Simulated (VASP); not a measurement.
# MnZn (P-6m2) in VASP: notebook, part 2 of 2

VASP 6.6.1.

**3. Single point, r2SCAN, collinear spin, ferromagnetic start**

This run uses another cell than the first one, of 13.30 Å³/atom.

File POSCAR:

```
MnZn
1.0
    2.6414900000      0.0000000000      0.0000000000
   -1.3207500000      2.2876000000      0.0000000000
    0.0000000000      0.0000000000      4.4009500000
Mn Zn
1 1
Direct
    0.6666666667      0.3333333333      0.5000000000
    0.3333333333      0.6666666667      0.0000000000
```

File INCAR.step1:

```
SYSTEM = MnZn
  PREC = Accurate
  ENCUT = 520
  ISMEAR = -1
  SIGMA = 0.1
  LREAL = .False.
  LASPH = .True.
  NELM = 150
  ISPIN = 2
  MAGMOM = 5.2 0
  LMAXMIX = 4
  NBANDS = 24
  GGA = PE
  ALGO = Normal
  EDIFF = 1E-4
  LWAVE = .True.
  LCHARG = .False.
```

File INCAR.step2:

```
SYSTEM = MnZn
  PREC = Accurate
  ENCUT = 520
  EDIFF = 1E-6
  ISMEAR = -1
  SIGMA = 0.1
  LREAL = .False.
  LASPH = .True.
  NELM = 150
  ALGO = Normal
  ISIF = 2
  LWAVE = .False.
  LCHARG = .False.
  ISPIN = 2
  MAGMOM = 5.2 0
  LORBIT = 11
  LMAXMIX = 4
  METAGGA = R2SCAN
  LMIXTAU = .True.
  NBANDS = 24
  ISTART = 1
```

File KPOINTS:

```
regular mesh
0
Gamma
  12 12 7
  0 0 0
```

Potentials or basis: VASP PAW PBE potentials, release 64 (Mn_pv, Zn).

On the command line:

```
> cat potpaw_PBE.64/Mn_pv/POTCAR potpaw_PBE.64/Zn/POTCAR > POTCAR
> cp INCAR.step1 INCAR
> mpirun -np 1 vasp_std > vasp.out
> cp INCAR.step2 INCAR
> mpirun -np 1 vasp_std > vasp.out
```

OUTCAR:

```text
SYSTEM = MnZn
   PREC = Accurate
   ENCUT = 520
   EDIFF = 1E-6
   ISMEAR = -1
   LREAL = .False.
   LASPH = .True.
   NELM = 150
   ISIF = 2
   ISPIN = 2
   LORBIT = 11
   METAGGA = R2SCAN
   ISTART = 1

 ion  position               nearest neighbor table
   1  0.667  0.333  0.500-   2 2.68   2 2.68   2 2.68   2 2.68   2 2.68   2 2.68
   2  0.333  0.667  0.000-   1 2.68   1 2.68   1 2.68   1 2.68   1 2.68   1 2.68

  LATTYP: Found a hexagonal cell.
 ALAT       =     2.6414900000
 C/A-ratio  =     1.6660861862

  Lattice vectors:

 A1 = (   2.6414900000,   0.0000000000,   0.0000000000)
 A2 = (  -1.3207500000,   2.2876000000,   0.0000000000)
 A3 = (   0.0000000000,   0.0000000000,   4.4009500000)

Analysis of symmetry for initial positions (statically):
=====================================================================
 Subroutine PRICEL returns:
 Original cell was already a primitive cell.

 Routine SETGRP: Setting up the symmetry group for a
 hexagonal supercell.

 Subroutine GETGRP returns: Found 12 space group operations
 (whereof 12 operations were pure point group operations)
 out of a pool of 24 trial point group operations.

The static configuration has the point symmetry D_3h.

Analysis of symmetry for dynamics (positions and initial velocities):
=====================================================================
 Subroutine PRICEL returns:
 Original cell was already a primitive cell.

 Routine SETGRP: Setting up the symmetry group for a
 hexagonal supercell.

 Subroutine GETGRP returns: Found 12 space group operations
 (whereof 12 operations were pure point group operations)
 out of a pool of 24 trial point group operations.

The dynamic configuration has the point symmetry D_3h.

Analysis of structural, dynamic, and magnetic symmetry:
=====================================================================
 Subroutine PRICEL returns:
 Original cell was already a primitive cell.

 Routine SETGRP: Setting up the symmetry group for a
 hexagonal supercell.

 Subroutine GETGRP returns: Found 12 space group operations
 (whereof 12 operations were pure point group operations)
 out of a pool of 24 trial point group operations.

The overall configuration has the point symmetry D_3h.

 Subroutine INISYM returns: Found 12 space group operations
 (whereof 12 operations are pure point group operations),
 and found     1 'primitive' translations

----------------------------------------------------------------------------------------

                                     Primitive cell

  volume of cell :      26.5935

  direct lattice vectors                    reciprocal lattice vectors
     2.641490000  0.000000000  0.000000000     0.378574214  0.218570507  0.000000000
    -1.320750000  2.287600000  0.000000000     0.000000000  0.437139360  0.000000000
     0.000000000  0.000000000  4.400950000     0.000000000  0.000000000  0.227223668

  length of vectors
     2.641490000  2.641494714  4.400950000     0.437140140  0.437139360  0.227223668

  position of ions in fractional coordinates (direct lattice)
     0.666666667  0.333333333  0.500000000
     0.333333333  0.666666667  0.000000000

  ion indices of the primitive-cell ions
   primitive index   ion index
                 1           1
                 2           2
[... 58 lines left out ...]
   dimension x,y,z NGXF=    40 NGYF=   40 NGZF=   72
   ions per type =               1   1
   NGX,Y,Z   is equivalent  to a cutoff of  12.59, 12.59, 13.60 a.u.
   NGXF,Y,Z  is equivalent  to a cutoff of  25.17, 25.17, 27.20 a.u.
 SYSTEM =  MnZn
   PREC   = accura    normal or accurate (medium, high low for compatibility)
   ISTART =      1    job   : 0-new  1-cont  2-samecut
   ICHARG =      0    charge: 1-file 2-atom 10-const
   ISPIN  =      2    spin polarized calculation?
   LNONCOLLINEAR =      F non collinear calculations
   LSORBIT =      F    spin-orbit coupling
   LASPH  =      T    aspherical Exc in radial PAW
   ENCUT  =  520.0 eV  38.22 Ry    6.18 a.u.   4.91  4.91  8.18*2*pi/ulx,y,z
   NELM   =    150;   NELMIN=  2; NELMDL=  0     # of ELM steps
   EDIFF  = 0.1E-05   stopping-criterion for ELM
   LREAL  =      F    real-space projection
   EDIFFG = 0.1E-04   stopping-criterion for IOM
   NSW    =      0    number of steps for IOM
   IBRION =     -1    ionic relax: 0-MD 1-quasi-New 2-CG
   NFREE  =      0    steps in history (QN), initial steepest desc. (CG)
   ISIF   =      2    stress and relaxation
   ISYM   =      2    0-nonsym 1-usesym 2-fastsym
   POTIM  = 0.5000    time-step for ionic-motion
   TEBEG  =    0.0;   TEEND  =   0.0 temperature during run
   PSTRESS=    0.0 pullay stress
   NELECT =      25.0000    total number of electrons
   NUPDOWN=      -1.0000    fix difference up-down
   EMIN   =  10.00;   EMAX   =-10.00  energy-range for DOS
   EFERMI =   0.00;   METHOD = LEGACY
   ISMEAR =    -1;   SIGMA  =   0.10  broadening in eV -4-tet -1-fermi 0-gaus
   EFERMI_NEDOS =   21; number of points for ismear=-14 and -15
   IALGO  =     38    algorithm
   IMIX   =      4    mixing-type and parameters
     AMIX     =   0.40;   BMIX     =  1.00
     AMIX_MAG =   1.60;   BMIX_MAG =  1.00
  volume/ion in A,a.u.               =      13.30        89.73
  Fermi-wavevector in a.u.,A,eV,Ry     =   1.603724  3.030599 34.993248  2.571931
  Thomas-Fermi vector in A             =   2.700342
   LORBIT       =     11    0 simple, 1 ext, 2 COOP (PROOUT), +10 PAW based schemes
   METAGGA = R2SCAN    functional components
   LHFCALC =     F    Hartree Fock is set to
   AEXX    =    0.0000 exact exchange contribution
   IVDW    =     0    specifies the selected vdW correction
   LEPSILON=     F    determine dielectric tensor
   LRPA    =     F    only Hartree local field effects (RPA)
 spin polarized calculation
  energy-cutoff  :      520.00
  volume of cell :       26.59
 maximum number of plane-waves:       747
 NGX is ok and might be reduce to    20
   NGX =  9   NGY =  9   NGZ = 17

 number of electron      25.0000005 magnetization       3.5189923

 Free energy of the ion-electron system (eV)
  ---------------------------------------------------
  ext. energy  EPLUGINS =         0.00000000
  ---------------------------------------------------
  free energy    TOTEN  =       -23.55027003 eV

  energy without entropy =      -23.50818307  energy(sigma->0) =      -23.52922655

 E-fermi :   6.1293     XC(G=0): -13.6294

 val. band max:        6.1099250507   @ k =   0.3333  -0.0000   0.2857
 cond. band min:       6.1346380057   @ k =   0.4167   0.0833   0.0000
 fundamental gap:      0.0247129550
 Fermi energy:         6.1292531960

 spin component 1

 k-point     1 :       0.0000    0.0000    0.0000
  band No.  band energies     occupation
      1     -45.7548      1.00000
      2     -45.5073      1.00000
      3     -45.5072      1.00000
      4      -4.3819      1.00000
      5      -2.2433      1.00000
      6      -1.7698      1.00000
[... 637 lines left out ...]
     23      26.5169      0.00000
     24      29.2325      0.00000

 [... further k-points ...]

 spin component 2

 k-point     1 :       0.0000    0.0000    0.0000
  band No.  band energies     occupation
      1     -40.8459      1.00000
      2     -40.5862      1.00000
      3     -40.5859      1.00000
      4      -4.4144      1.00000
      5      -2.2329      1.00000
      6      -1.7610      1.00000
[... 637 lines left out ...]
     23      27.7990      0.00000
     24      30.2422      0.00000

 [... further k-points ...]
[... 5 lines left out ...]
  --------------------------------------------------------------------------------------
  -------------------------------------------------------------------------------------
  Total        2.0808375      2.0808422      0.5213583     -0.0000045      0.0000000      0.0000000
  in kB      125.3641212    125.3644014     31.4102513     -0.0002740      0.0000000      0.0000000
  external PRESSURE =      94.0462580 kB  Pullay stress =       0.0000000 kB

 VOLUME and BASIS-vectors are now :
 -----------------------------------------------------------------------------
  energy-cutoff  :      520.00
  volume of cell :       26.59
      direct lattice vectors                 reciprocal lattice vectors
     2.641490000  0.000000000  0.000000000     0.378574214  0.218570507  0.000000000
    -1.320750000  2.287600000  0.000000000     0.000000000  0.437139360  0.000000000
     0.000000000  0.000000000  4.400950000     0.000000000  0.000000000  0.227223668

 POSITION                                       TOTAL-FORCE (eV/Angst)
 -----------------------------------------------------------------------------------
      1.32074      0.76253      2.20047        -0.000000     -0.000000      0.000000
     -0.00000      1.52507      0.00000         0.000000      0.000000      0.000000
 -----------------------------------------------------------------------------------
    total drift:                                0.000032      0.000022      0.000000

  FREE ENERGIE OF THE ION-ELECTRON SYSTEM (eV)
  ---------------------------------------------------
  free  energy   TOTEN  =       -23.5502700255 eV

  energy  without entropy=      -23.5081830664  energy(sigma->0) =      -23.52922655

 total charge

# of ion       s       p       d       tot
------------------------------------------
    1        0.364   6.273   5.033  11.670
    2        0.622   0.574   9.731  10.927
--------------------------------------------------
tot          0.986   6.847  14.764  22.597

 magnetization (x)

# of ion       s       p       d       tot
------------------------------------------
    1        0.001   0.023   3.496   3.520
    2       -0.037  -0.056   0.020  -0.074
--------------------------------------------------
tot         -0.036  -0.034   3.516   3.446
```

Run time: 6.2 min. Hardware: 1 thread of Intel Xeon Platinum 8259CL at 2.50GHz (Skylake/Cascade Lake), shared host; peak memory 0.21 GiB.

What came out:

| Item | Value |
| --- | --- |
| Free energy | -23.5503 eV |
| Pressure | 9.4 GPa |
| Net moment | 3.52 μB per cell |
| Site moments | Mn +3.52; Zn -0.07 μB |
| Valence electrons inside the program's atomic spheres | Mn 11.67; Zn 10.93 |

Caveat: the stress differs along the axes, from 3 to 13 GPa; the PAW data sets were made with another functional, which shifts forces and pressure a little.

**4. Single point, r2SCAN, collinear spin, ferromagnetic start**

This run uses another cell than the first one, of 13.65 Å³/atom.

File POSCAR:

```
MnZn
1.0
    2.6647642389      0.0000000000      0.0000000000
   -1.3323871635      2.3077561046      0.0000000000
    0.0000000000      0.0000000000      4.4397268879
Mn Zn
1 1
Direct
    0.6666666667      0.3333333333      0.5000000000
    0.3333333333      0.6666666667      0.0000000000
```

File INCAR.step1:

```
ALGO     = Normal         # electronic algorithm
EDIFF    = 1E-4           # SCF threshold, eV
ENCUT    = 520            # plane-wave cutoff, eV
GGA      = PE             # functional
ISMEAR   = -1             # smearing method
ISPIN    = 2              # spin polarisation
LASPH    = True           # aspherical terms in the spheres
LCHARG   = False          # write CHGCAR
LMAXMIX  = 4              # l up to which the mixer works
LREAL    = False          # projectors in reciprocal space
LWAVE    = True           # write WAVECAR
MAGMOM   = 5.2 0          # initial moments
NBANDS   = 24             # bands
NELM     = 150            # most SCF steps
PREC     = Accurate       # precision mode
SIGMA    = 0.1            # smearing width, eV
```

File INCAR.step2:

```
ALGO     = Normal         # electronic algorithm
EDIFF    = 1E-6           # SCF threshold, eV
ENCUT    = 520            # plane-wave cutoff, eV
ISIF     = 2              # what is computed and relaxed
ISMEAR   = -1             # smearing method
ISPIN    = 2              # spin polarisation
ISTART   = 1            
LASPH    = True           # aspherical terms in the spheres
LCHARG   = False          # write CHGCAR
LMAXMIX  = 4              # l up to which the mixer works
LMIXTAU  = True         
LORBIT   = 11             # projections on sites
LREAL    = False          # projectors in reciprocal space
LWAVE    = False          # write WAVECAR
MAGMOM   = 5.2 0          # initial moments
METAGGA  = R2SCAN         # meta-GGA
NBANDS   = 24             # bands
NELM     = 150            # most SCF steps
PREC     = Accurate       # precision mode
SIGMA    = 0.1            # smearing width, eV
```

File KPOINTS:

```
k-points
0
Gamma
  12 12 7
```

Potentials or basis: VASP PAW PBE potentials, release 64 (Mn_pv, Zn).

On the command line:

```
> cat potpaw_PBE.64/Mn_pv/POTCAR potpaw_PBE.64/Zn/POTCAR > POTCAR
> cp INCAR.step1 INCAR
> mpirun -np 1 vasp_std > vasp.out
> cp INCAR.step2 INCAR
> mpirun -np 1 vasp_std > vasp.out
```

OUTCAR:

```text
EDIFF = 1E-6
   ENCUT = 520
   ISIF = 2
   ISMEAR = -1
   ISPIN = 2
   ISTART = 1
   LASPH = True
   LORBIT = 11
   LREAL = False
   METAGGA = R2SCAN
   NELM = 150
   PREC = Accurate

 ion  position               nearest neighbor table
   1  0.667  0.333  0.500-   2 2.70   2 2.70   2 2.70   2 2.70   2 2.70   2 2.70
   2  0.333  0.667  0.000-   1 2.70   1 2.70   1 2.70   1 2.70   1 2.70   1 2.70

  LATTYP: Found a hexagonal cell.
 ALAT       =     2.6647642389
 C/A-ratio  =     1.6660861862

  Lattice vectors:

[... 1511 lines left out ...]
  external PRESSURE =      62.6326913 kB  Pullay stress =       0.0000000 kB

 VOLUME and BASIS-vectors are now :
 -----------------------------------------------------------------------------
  energy-cutoff  :      520.00
  volume of cell :       27.30
      direct lattice vectors                 reciprocal lattice vectors
     2.664764239  0.000000000  0.000000000     0.375267720  0.216661497  0.000000000
    -1.332387163  2.307756105  0.000000000     0.000000000  0.433321354  0.000000000
     0.000000000  0.000000000  4.439726888     0.000000000  0.000000000  0.225239080

 POSITION                                       TOTAL-FORCE (eV/Angst)
 -----------------------------------------------------------------------------------
      1.33238      0.76925      2.21986        -0.000000      0.000000      0.000000
     -0.00000      1.53850      0.00000         0.000000     -0.000000      0.000000
 -----------------------------------------------------------------------------------
    total drift:                                0.000031      0.000022     -0.000000

  FREE ENERGIE OF THE ION-ELECTRON SYSTEM (eV)
  ---------------------------------------------------
  free  energy   TOTEN  =       -23.5845016670 eV

  energy  without entropy=      -23.5416347110  energy(sigma->0) =      -23.56306819

 total charge

# of ion       s       p       d       tot
------------------------------------------
    1        0.357   6.263   5.015  11.635
    2        0.615   0.553   9.729  10.898
--------------------------------------------------
tot          0.973   6.816  14.744  22.533

 magnetization (x)

# of ion       s       p       d       tot
------------------------------------------
    1        0.002   0.021   3.547   3.570
    2       -0.038  -0.056   0.018  -0.076
--------------------------------------------------
tot         -0.036  -0.035   3.566   3.494
```

OUTCAR.step1:

```text
EDIFF = 1E-4
   ENCUT = 520
   GGA = PE
   ISMEAR = -1
   ISPIN = 2
[... 1539 lines left out ...]
      1.33238      0.76925      2.21986        -0.000000      0.000000      0.000000
     -0.00000      1.53850      0.00000         0.000000     -0.000000      0.000000
 -----------------------------------------------------------------------------------
    total drift:                                0.000009      0.000008     -0.000000

  FREE ENERGIE OF THE ION-ELECTRON SYSTEM (eV)
  ---------------------------------------------------
  free  energy   TOTEN  =        -9.7724250249 eV

  energy  without entropy=       -9.7066727022  energy(sigma->0) =       -9.73954886
```

OSZICAR.step1:

```text
N       E                     dE             d eps       ncg     rms          rms(c)
DAV:   1     0.186689401226E+03    0.18669E+03   -0.12944E+04  7600   0.155E+03
DAV:   2    -0.690995981037E+00   -0.18738E+03   -0.17850E+03  7464   0.345E+02
DAV:   3    -0.972087758344E+01   -0.90299E+01   -0.89828E+01  8328   0.806E+01
DAV:   4    -0.979422668251E+01   -0.73349E-01   -0.73342E-01  8208   0.730E+00
DAV:   5    -0.979504332312E+01   -0.81664E-03   -0.81663E-03  8696   0.722E-01    0.142E+01
DAV:   6    -0.979257511747E+01    0.24682E-02   -0.66434E+00  8280   0.231E+01    0.574E+00
DAV:   7    -0.984009613665E+01   -0.47521E-01   -0.28372E+00  8472   0.140E+01    0.503E+00
DAV:   8    -0.977225871666E+01    0.67837E-01   -0.47091E-01  8360   0.586E+00    0.145E+00
DAV:   9    -0.977040970035E+01    0.18490E-02   -0.34979E-02  8304   0.151E+00    0.545E-01
DAV:  10    -0.977217488630E+01   -0.17652E-02   -0.36677E-03  8688   0.508E-01    0.251E-01
DAV:  11    -0.977238829273E+01   -0.21341E-03   -0.49434E-04  7656   0.176E-01    0.728E-02
DAV:  12    -0.977242502485E+01   -0.36732E-04   -0.13443E-04  5192   0.732E-02
   1 F= -.97724250E+01 E0= -.97395489E+01  d E =-.657523E-01  mag=     2.5521
```

Wall time 6.2 min (1 thread of Intel Xeon Platinum 8259CL at 2.50GHz (Skylake/Cascade Lake), shared host); peak memory 0.22 GiB.

Results:

```
Free energy                                           : -23.5845 eV
Pressure                                              : 6.3 GPa
Net moment                                            : 3.57 μB per cell
Site moments                                          : Mn +3.57; Zn -0.08 μB
Valence electrons inside the program's atomic spheres : Mn 11.63; Zn 10.90
```

Stress tensor (GPa, compression positive):
```
9.33 0.00 0.00
0.00 9.33 0.00
0.00 0.00 0.14
```

Caveat: the stress differs along the axes, from 0 to 9 GPa; the PAW data sets were made with another functional, which shifts forces and pressure a little.

**5. The runs side by side**

```csv
cell,gap on the mesh (eV),pressure (GPa),moment (μB)
"a = 2.618, b = 2.618, c = 4.361 Å, angles 90.0, 90.0, 120.0°, 2 atoms",none,13.0,3.47
"a = 2.641, b = 2.641, c = 4.401 Å, angles 90.0, 90.0, 120.0°, 2 atoms",none,9.4,3.52
"a = 2.665, b = 2.665, c = 4.440 Å, angles 90.0, 90.0, 120.0°, 2 atoms",none,6.3,3.57
```

Alike in all rows: task single point; level r2SCAN; potentials or basis VASP PAW PBE potentials, release 64 (Mn_pv, Zn); spin collinear, ferromagnetic start; k mesh 12 × 12 × 7; cutoff (eV) 520; smearing fermi-dirac 0.1 eV.

Caveats: the PAW data sets were made with another functional, which shifts forces and pressure a little; the stress differs along the axes, from 7 to 16 GPa (at least some runs); the stress differs along the axes, from 3 to 13 GPa (at least some runs); the stress differs along the axes, from 0 to 9 GPa (at least some runs).

Absolute energies hang on the potentials; compare differences alone.

The gap in the log of VASP goes by the Fermi energy; the results here count the filled bands.